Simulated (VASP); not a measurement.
**What goes wrong when BaAs2Pd2 is relaxed with a bad input**

Some relaxations of BaAs2Pd2 get a fault in the input on purpose. Which of them show, and how? The starting structure is a computed structure from the Materials Project. The first relaxation on each setting starts from this cell expanded by 3 % in volume.

Calculated with VASP 6.6.1; Kohn-Sham DFT with plane waves and PAW; PBEsol.

### Step 1. The structure

It takes space group P4/mmm (No. 123, tetragonal). Conventional cell: a = 4.376 Å, b = 4.376 Å, c = 5.785 Å, α = 90.00°, β = 90.00°, γ = 90.00°. Ba has 8 As at 3.48 Å and 8 Pd at 3.63 Å nearest. Nearest to Pd lie 4 As at 2.55 Å and 4 Pd at 3.09 Å and 4 Ba at 3.63 Å. As has 4 Pd at 2.55 Å and 2 As at 2.60 to 3.19 Å and 4 Ba at 3.48 Å nearest. Farther neighbours are not listed.

As a file:

```cif
data_structure
_symmetry_space_group_name_H-M 'P4/mmm'
_symmetry_Int_Tables_number 123
_cell_length_a 4.3761
_cell_length_b 4.3761
_cell_length_c 5.7855
_cell_angle_alpha 90.000
_cell_angle_beta 90.000
_cell_angle_gamma 90.000
_cell_volume 110.80
loop_
_atom_site_label
_atom_site_type_symbol
_atom_site_symmetry_multiplicity
_atom_site_Wyckoff_symbol
_atom_site_fract_x
_atom_site_fract_y
_atom_site_fract_z
_atom_site_occupancy
Ba1 Ba 1 a 0.00000 0.00000 0.00000 1
Pd1 Pd 2 e 0.00000 0.50000 0.50000 1
As1 As 2 h 0.50000 0.50000 0.27529 1
```

### Step 2. Reference relaxation

This run starts from the cell of an earlier relaxation, which isn't shown; the restart sets up the plane waves anew.

File INCAR:

```
SYSTEM = BaAs2Pd2
PREC = Accurate
ENCUT = 450
EDIFF = 1E-06
NELM = 100
ISMEAR = 1
SIGMA = 0.15
LREAL = .FALSE.
ALGO = Normal
GGA = PS
NBANDS = 26
LASPH = .TRUE.
LORBIT = 11
LWAVE = .FALSE.
LCHARG = .FALSE.
KPAR = 8
IBRION = 2
NSW = 50
ISIF = 3
EDIFFG = -0.006
```

File POSCAR:

```
BaAs2Pd2
1.0
    4.3412011560      0.0000000000      0.0000000000
    0.0000000000      4.3412011560      0.0000000000
    0.0000000000      0.0000000000      5.6152693627
Ba Pd As
1 2 2
Direct
    0.0000000000      0.0000000000      0.0000000000
    0.0000000000      0.5000000000      0.5000000000
    0.5000000000      0.0000000000      0.5000000000
    0.5000000000      0.5000000000      0.2591978440
    0.5000000000      0.5000000000      0.7408021560
```

File KPOINTS:

```
Automatic mesh
0
Gamma
8 8 6
0 0 0
```

Potentials, in the order of the species: Ba_sv, Pd and As (PBE family, release 64).

Run with:

```console
mpirun -np 8 vasp_std
```

Log:

```text
[banner, memory and clock lines left out]
running    8 mpi-ranks, on    1 nodes
 distrk:  each k-point on    1 cores,    8 groups
 distr:  one band on    1 cores,    1 groups

 POSCAR found type information on POSCAR BaPdAs
 POSCAR found :  3 types and       5 ions
|                                                                             |
|           W    W    AA    RRRRR   N    N  II  N    N   GGGG   !!!           |
|           W    W   A  A   R    R  NN   N  II  NN   N  G    G  !!!           |
|           W    W  A    A  R    R  N N  N  II  N N  N  G       !!!           |
|           W WW W  AAAAAA  RRRRR   N  N N  II  N  N N  G  GGG   !            |
|           WW  WW  A    A  R   R   N   NN  II  N   NN  G    G                |
|           W    W  A    A  R    R  N    N  II  N    N   GGGG   !!!           |
|                                                                             |
|     For optimal performance we recommend to set                             |
|       NCORE = 2 up to number-of-cores-per-socket                            |
|     NCORE specifies how many cores store one orbital (NPAR=cpu/NCORE).      |
|     This setting can greatly improve the performance of VASP for DFT.       |
|     The default, NCORE=1 might be grossly inefficient on modern             |
|     multi-core architectures or massively parallel machines. Do your        |
|     Unfortunately you need to use the default for GW and RPA                |
|     calculations (for HF NCORE is supported but not extensively tested      |
|     yet).                                                                   |
|                                                                             |

|                                                                             |
|               ----> ADVICE to this user running VASP <----                  |
|                                                                             |
|     You enforced a specific xc type in the INCAR file but a different       |
|     [... a line on the potential file left out ...]
|     I HOPE YOU KNOW WHAT YOU ARE DOING!                                     |
|                                                                             |

 LDA part: xc-table for (Slater+PW92), standard interpolation
 POSCAR, INCAR and KPOINTS ok, starting setup
 FFT: planning ... GRIDC
 FFT: planning ... GRID_SOFT
 FFT: planning ... GRID
 WAVECAR not read
 entering main loop
       N       E                     dE             d eps       ncg     rms          rms(c)
DAV:   1     0.212114669366E+03    0.21211E+03   -0.17244E+04  3120   0.125E+03
DAV:   2    -0.162506623711E+02   -0.22837E+03   -0.22159E+03  3620   0.259E+02
DAV:   3    -0.286436503528E+02   -0.12393E+02   -0.12188E+02  4076   0.576E+01
DAV:   4    -0.288953506418E+02   -0.25170E+00   -0.25095E+00  4318   0.781E+00
DAV:   5    -0.289003868359E+02   -0.50362E-02   -0.50342E-02  4260   0.924E-01    0.118E+01
DAV:   6    -0.284851155044E+02    0.41527E+00   -0.79411E+00  3778   0.194E+01    0.647E+00
DAV:   7    -0.281348573478E+02    0.35026E+00   -0.15295E+00  3756   0.101E+01    0.386E+00
DAV:   8    -0.281188040843E+02    0.16053E-01   -0.26488E-01  3812   0.267E+00    0.972E-01
DAV:   9    -0.281010066574E+02    0.17797E-01   -0.76189E-02  3598   0.204E+00    0.209E-01
DAV:  10    -0.281011279257E+02   -0.12127E-03   -0.75951E-03  3594   0.379E-01    0.987E-02
DAV:  11    -0.281011440110E+02   -0.16085E-04   -0.33337E-04  4042   0.119E-01    0.417E-02
DAV:  12    -0.281011287982E+02    0.15213E-04   -0.71524E-05  3772   0.637E-02    0.131E-02
DAV:  13    -0.281011302256E+02   -0.14273E-05   -0.78918E-06  3606   0.147E-02    0.683E-03
DAV:  14    -0.281011293505E+02    0.87504E-06   -0.14775E-06  2730   0.625E-03
   1 F= -.28101129E+02 E0= -.28103689E+02  d E =-.281011E+02
 curvature:   0.00 expect dE= 0.000E+00 dE for cont linesearch  0.000E+00
 trial: gam= 0.00000 g(F)=  0.129E-05 g(S)=  0.160E-05 ort = 0.000E+00 (trialstep = 0.100E+01)
 search vector abs. value=  0.289E-05
 reached required accuracy - stopping structural energy minimisation
```

The job ended after 9.8 s (8 MPI ranks of Intel Xeon 6975P-C (Granite Rapids), shared host; peak memory 2.3 GiB).

Lines that name or quote the potential files are left out of all logs, and their timing lines are given in words.

OUTCAR, selected parts (step 2):

```text
ion  position               nearest neighbor table
   1  0.000  0.000  0.000-   4 3.40   5 3.40   4 3.40   5 3.40   4 3.40   5 3.40   4 3.40   5 3.40
                             3 3.55   2 3.55   3 3.55   2 3.55   3 3.55   3 3.55   2 3.55   2 3.55
   2  0.000  0.500  0.500-   4 2.56   5 2.56   4 2.56   5 2.56   3 3.07   3 3.07   3 3.07   3 3.07
                             1 3.55   1 3.55   1 3.55   1 3.55
   3  0.500  0.000  0.500-   4 2.56   5 2.56   4 2.56   5 2.56   2 3.07   2 3.07   2 3.07   2 3.07
                             1 3.55   1 3.55   1 3.55   1 3.55
   4  0.500  0.500  0.259-   2 2.56   3 2.56   3 2.56   2 2.56   5 2.70   5 2.91   1 3.40   1 3.40
                             1 3.40   1 3.40
   5  0.500  0.500  0.741-   2 2.56   3 2.56   3 2.56   2 2.56   4 2.70   4 2.91   1 3.40   1 3.40
                             1 3.40   1 3.40

  LATTYP: Found a simple tetragonal cell.
 ALAT       =     4.3412011560
 C/A-ratio  =     1.2934828774

 Subroutine GETGRP returns: Found 16 space group operations
 (whereof 16 operations were pure point group operations)

The static configuration has the point symmetry D_4h.

 Found     60 irreducible k-points:

   k-points           NKPTS =     60   k-points in BZ     NKDIM =     60   number of bands    NBANDS=     26

   dimension x,y,z NGX =    30 NGY =   30 NGZ =   40
   dimension x,y,z NGXF=    60 NGYF=   60 NGZF=   80

   ENCUT  =  450.0 eV  33.07 Ry    5.75 a.u.   7.51  7.51  9.71*2*pi/ulx,y,z

   NELECT =      40.0000    total number of electrons

 k-points in reciprocal lattice and weights: Automatic mesh
   0.00000000  0.00000000  0.00000000       0.003
   0.12500000  0.00000000  0.00000000       0.010
   0.25000000  0.00000000  0.00000000       0.010
   0.37500000  0.00000000  0.00000000       0.010
   0.50000000  0.00000000  0.00000000       0.005
   0.12500000  0.12500000  0.00000000       0.010
   0.25000000  0.12500000  0.00000000       0.021
   0.37500000  0.12500000  0.00000000       0.021
   0.50000000  0.12500000  0.00000000       0.010
[...]
0.50000000  0.37500000  0.50000000       0.010
   0.50000000  0.50000000  0.50000000       0.003

 average (electrostatic) potential at core
       1 -33.3833       2 -74.2831       3 -74.2831       4 -48.5488       5 -48.5488

 E-fermi :   5.9610

 k-point     1 :       0.0000    0.0000    0.0000
  band No.  band energies     occupation
    ...
     15       3.7823      2.00000
     16       3.7823      2.00000
     17       3.8179      2.00000
     18       4.1870      2.00000
     19       5.1038      2.00000
     20       7.1791     -0.00000
     21       8.4719     -0.00000
     22       8.4719     -0.00000
     23       8.6483     -0.00000
     24      10.2229      0.00000
    ...

 k-point     2 :       0.1250    0.0000    0.0000
  band No.  band energies     occupation
    ...
     15       3.7369      2.00000
     16       3.7849      2.00000
     17       3.8435      2.00000
     18       4.4247      2.00000
     19       5.1480      2.00000
     20       7.4103     -0.00000
     21       7.8280     -0.00000
     22       8.5153     -0.00000
     23       8.9953      0.00000
     24       9.6049      0.00000
    ...

 k-point     3 :       0.2500    0.0000    0.0000
  band No.  band energies     occupation
    ...
     15       3.6191      2.00000
     16       3.7527      2.00000
     17       3.7929      2.00000
     18       4.5390      2.00000
     19       5.1373      2.00000
     20       6.7656     -0.00000
     21       7.7922     -0.00000
     22       8.5596     -0.00000
     23       8.6384     -0.00000
     24       9.7637      0.00000
    ...

  Total        0.0087980      0.0087980      0.0033246      0.0000000      0.0000000     -0.0000000
  in kB        0.1332002      0.1332002      0.0503339      0.0000000      0.0000000     -0.0000000
  external PRESSURE =       0.1055781 kB  Pullay stress =       0.0000000 kB

  energy-cutoff  :      450.00
  volume of cell :      105.83
      direct lattice vectors                 reciprocal lattice vectors
     4.341201156  0.000000000  0.000000000     0.230350994  0.000000000  0.000000000
     0.000000000  4.341201156  0.000000000     0.000000000  0.230350994  0.000000000
     0.000000000  0.000000000  5.615269363     0.000000000  0.000000000  0.178085847

 POSITION                                       TOTAL-FORCE (eV/Angst)
 -----------------------------------------------------------------------------------
      0.00000      0.00000      0.00000         0.000000      0.000000      0.000000
      0.00000      2.17060      2.80763         0.000000      0.000000      0.000000
      2.17060      0.00000      2.80763         0.000000      0.000000      0.000000
      2.17060      2.17060      1.45547         0.000000     -0.000000      0.003659
      2.17060      2.17060      4.15980         0.000000      0.000000     -0.003659
 -----------------------------------------------------------------------------------
    total drift:                                0.000000     -0.000000     -0.000000

  FREE ENERGIE OF THE ION-ELECTRON SYSTEM (eV)
  ---------------------------------------------------
  free  energy   TOTEN  =       -28.1011293505 eV

  energy  without entropy=      -28.1088086007  energy(sigma->0) =      -28.10368910

 reached required accuracy - stopping structural energy minimisation

 total charge
# of ion       s       p       d       tot
------------------------------------------
    1        2.008   5.588   0.356   7.951
    2        0.439   0.453   8.610   9.502
    3        0.439   0.453   8.610   9.502
    4        1.235   1.463   0.064   2.762
    5        1.235   1.463   0.064   2.762
--------------------------------------------------
tot          5.356   9.420  17.703  32.480

[... 3 further parts left out ...]
```

CONTCAR:

```
BaAs2Pd2
   1.00000000000000
     4.3412011560000003    0.0000000000000000    0.0000000000000000
     0.0000000000000000    4.3412011560000003    0.0000000000000000
     0.0000000000000000    0.0000000000000000    5.6152693627000003
  Ba              Pd              As
     1     2     2
Direct
     0.0000000000000000    0.0000000000000000    0.0000000000000000
     0.0000000000000000    0.5000000000000000    0.5000000000000000
     0.5000000000000000    0.0000000000000000    0.5000000000000000
     0.5000000000000000    0.5000000000000000    0.2591978439999991
     0.5000000000000000    0.5000000000000000    0.7408021560000009
```

The PAW data sets were made with PBE, which is usual practice but a small mismatch for other functionals. The run keeps the 16 symmetry operations of its start, so it cannot find a distortion of lower symmetry.

The reference relaxation ends at 21.165 Å³ an atom.

### Step 3. Relaxation with a loose energy criterion for the relaxation

A slip made on purpose: a loose energy criterion for the relaxation. Against step 2 the input has EDIFFG = 0.1 (also changed: NELM).

INCAR, as its differences from that of step 2:

```diff
@@ -4,3 +4,3 @@
 EDIFF = 1E-06
-NELM = 100
+NELM = 60
 ISMEAR = 1
@@ -19,2 +19,2 @@
 ISIF = 3
-EDIFFG = -0.006
+EDIFFG = 0.1
```

File POSCAR:

```
BaAs2Pd2
1.0
    4.4194734010      0.0000000000      0.0000000000
    0.0000000000      4.4194734010      0.0000000000
    0.0000000000      0.0000000000      5.8427616056
Ba Pd As
1 2 2
Direct
    0.0000000000      0.0000000000      0.0000000000
    0.0000000000      0.5000000000      0.5000000000
    0.5000000000      0.0000000000      0.5000000000
    0.5000000000      0.5000000000      0.2752931600
    0.5000000000      0.5000000000      0.7247068400
```

KPOINTS is that of step 2.

Run with:

```console
mpirun -np 8 vasp_std
```

Log:

```text
[banner, memory and clock lines left out]
running    8 mpi-ranks, on    1 nodes
[...]
[... a notice as in an earlier step ...]

 [... a notice as in an earlier step ...]

 LDA part: xc-table for (Slater+PW92), standard interpolation
 POSCAR, INCAR and KPOINTS ok, starting setup
[...]
entering main loop
       N       E                     dE             d eps       ncg     rms          rms(c)
DAV:   1     0.207900894290E+03    0.20790E+03   -0.16984E+04  3120   0.124E+03
DAV:   2    -0.164024594128E+02   -0.22430E+03   -0.21758E+03  3606   0.254E+02
DAV:   3    -0.284179213043E+02   -0.12015E+02   -0.11868E+02  4188   0.566E+01
DAV:   4    -0.286555557568E+02   -0.23763E+00   -0.23718E+00  4290   0.750E+00
[...]
DAV:  12    -0.280035534154E+02    0.99107E-05   -0.44666E-05  3578   0.486E-02    0.114E-02
DAV:  13    -0.280035529127E+02    0.50265E-06   -0.11642E-05  3762   0.160E-02    0.376E-03
DAV:  14    -0.280035526223E+02    0.29042E-06   -0.95935E-07  2406   0.520E-03
[...]
DAV:  10    -0.280298300673E+02    0.11977E-06   -0.13622E-06  2456   0.743E-03
   2 F= -.28029830E+02 E0= -.28030944E+02  d E =-.262774E-01
 trial-energy change:   -0.026277  1 .order   -0.019862   -0.191331    0.151607
 step:   0.5852(harm=  0.5579)  dis= 0.00012  next Energy=   -28.060818 (dE=-0.573E-01)
[...]
N       E                     dE             d eps       ncg     rms          rms(c)
DAV:   1    -0.284699248370E+02   -0.44009E+00   -0.71331E+00  3124   0.207E+01    0.419E+00
DAV:   2    -0.281441663868E+02    0.32576E+00   -0.25854E+00  3392   0.130E+01    0.213E+00
DAV:   3    -0.280720525673E+02    0.72114E-01   -0.32461E-01  3446   0.451E+00    0.837E-01
DAV:   4    -0.280610430483E+02    0.11010E-01   -0.49931E-02  4114   0.130E+00    0.303E-01
DAV:   5    -0.280611785853E+02   -0.13554E-03   -0.16039E-03  4554   0.197E-01    0.144E-01
DAV:   6    -0.280612966665E+02   -0.11808E-03   -0.31496E-04  4774   0.915E-02    0.346E-02
DAV:   7    -0.280613029669E+02   -0.63004E-05   -0.35976E-05  3958   0.283E-02    0.770E-03
DAV:   8    -0.280613033050E+02   -0.33811E-06   -0.30987E-06  3130   0.101E-02
   3 F= -.28061303E+02 E0= -.28062881E+02  d E =-.577507E-01
[...]
reached required accuracy - stopping structural energy minimisation
```

Elapsed: 23 s, on 8 MPI ranks; peak memory 2.7 GiB.

Parts of OUTCAR (step 3):

```text
  Total       -0.1072483     -0.1072483      0.2567685      0.0000000     -0.0000000     -0.0000000
  in kB       -1.5730156     -1.5730156      3.7660339      0.0000000     -0.0000000     -0.0000000
  external PRESSURE =       0.2066675 kB  Pullay stress =       0.0000000 kB

 POSITION                                       TOTAL-FORCE (eV/Angst)
 -----------------------------------------------------------------------------------
      0.00000      0.00000      0.00000         0.000000      0.000000      0.000000
      0.00000      2.17596      2.88387         0.000000      0.000000      0.000000
      2.17596      0.00000      2.88387         0.000000      0.000000      0.000000
      2.17596      2.17596      1.58771         0.000000     -0.000000     -0.471071
      2.17596      2.17596      4.18004        -0.000000      0.000000      0.471071
 -----------------------------------------------------------------------------------
    total drift:                                0.000000      0.000000     -0.000000

  FREE ENERGIE OF THE ION-ELECTRON SYSTEM (eV)
  ---------------------------------------------------
  free  energy   TOTEN  =       -28.0613033050 eV

  energy  without entropy=      -28.0660366126  energy(sigma->0) =      -28.06288107

[... 2 parts as in an earlier step ...]

[... 2 further parts left out ...]
[key lines of the parts left out:]
E-fermi :   5.6316
```

With a loose energy criterion for the relaxation the cell ends at 21.847 Å³ an atom, +3.22 % from the reference, a by +0.2 % and c by +2.7 %.

### Step 4. Relaxation with only the volume free (ISIF = 7)

A slip made on purpose: only the volume free (ISIF = 7). Against step 2 the input has ISIF = 7 (also changed: NELM).

INCAR, as its differences from that of step 3:

```diff
@@ -18,3 +18,3 @@
 NSW = 50
-ISIF = 3
-EDIFFG = 0.1
+ISIF = 7
+EDIFFG = -0.006
```

POSCAR is that of step 3.

KPOINTS is that of step 3.

Run with:

```console
mpirun -np 8 vasp_std
```

Log:

```text
[... set-up lines as in an earlier step ...]
 entering main loop
       N       E                     dE             d eps       ncg     rms          rms(c)
[... 14 cycles as in an earlier step ...]
   1 F= -.28003553E+02 E0= -.28005667E+02  d E =-.280036E+02
[... from here on, the cycles between the ionic steps are left out ...]
   2 F= -.28028411E+02 E0= -.28029519E+02  d E =-.248580E-01
   5 F= -.28060491E+02 E0= -.28062068E+02  d E =-.125893E-04
   9 F= -.28060497E+02 E0= -.28062067E+02  d E =-.861464E-07
  13 F= -.28060497E+02 E0= -.28062067E+02  d E =-.213731E-10
  17 F= -.28060497E+02 E0= -.28062067E+02  d E =-.161208E-08
  21 F= -.28060497E+02 E0= -.28062067E+02  d E =0.936780E-10
  25 F= -.28060497E+02 E0= -.28062067E+02  d E =-.644832E-09
  29 F= -.28060497E+02 E0= -.28062067E+02  d E =0.125056E-09
  33 F= -.28060497E+02 E0= -.28062067E+02  d E =0.284672E-09
  37 F= -.28060497E+02 E0= -.28062067E+02  d E =0.684850E-09
  41 F= -.28060497E+02 E0= -.28062067E+02  d E =0.212367E-09
  45 F= -.28060497E+02 E0= -.28062067E+02  d E =0.811724E-09
  49 F= -.28060497E+02 E0= -.28062067E+02  d E =0.744876E-09
  50 F= -.28060497E+02 E0= -.28062067E+02  d E =0.341061E-09
[...]
```

The job ended after 2.4 min (8 MPI ranks; peak memory 2.8 GiB).

Parts of OUTCAR (step 4):

```text
  Total       -0.1609451     -0.1609451      0.3218969      0.0000000      0.0000000      0.0000000
  in kB       -2.3600185     -2.3600185      4.7201342      0.0000000      0.0000000      0.0000000
  external PRESSURE =       0.0000324 kB  Pullay stress =       0.0000000 kB

 POSITION                                       TOTAL-FORCE (eV/Angst)
 -----------------------------------------------------------------------------------
      0.00000      0.00000      0.00000        -0.000000     -0.000000      0.000000
      0.00000      2.17794      2.87934        -0.000000     -0.000000      0.000000
      2.17794      0.00000      2.87934        -0.000000     -0.000000      0.000000
      2.17794      2.17794      1.58532         0.000000      0.000000     -0.484954
      2.17794      2.17794      4.17335        -0.000000      0.000000      0.484954
 -----------------------------------------------------------------------------------
    total drift:                                0.000000      0.000000     -0.000000

  FREE ENERGIE OF THE ION-ELECTRON SYSTEM (eV)
  ---------------------------------------------------
  free  energy   TOTEN  =       -28.0604967392 eV

  energy  without entropy=      -28.0652083245  energy(sigma->0) =      -28.06206727

[... 1 part as in an earlier step ...]

[... 2 further parts left out ...]
[key lines of the parts left out:]
E-fermi :   5.6324
```

Logs of long relaxations may skip ionic steps without a mark.

With only the volume free, forces and the rest of the stress can never meet EDIFFG, so the run used up its 50 ionic steps.

(Part 1 of 2 ends here.)

[Lines on the potential files, build, host, timing and source positions are cut from VASP's logs without a mark.]

[Logs are printed without paths, hosts, clocks, repeated set-up lines and the standing remarks that a program may print on its own settings, such as how far it seeks lower states.]

[Hosts, paths, dates, database ids (printed as entryN), source tags and the programs' standing remarks are cut or masked in the printed files.]
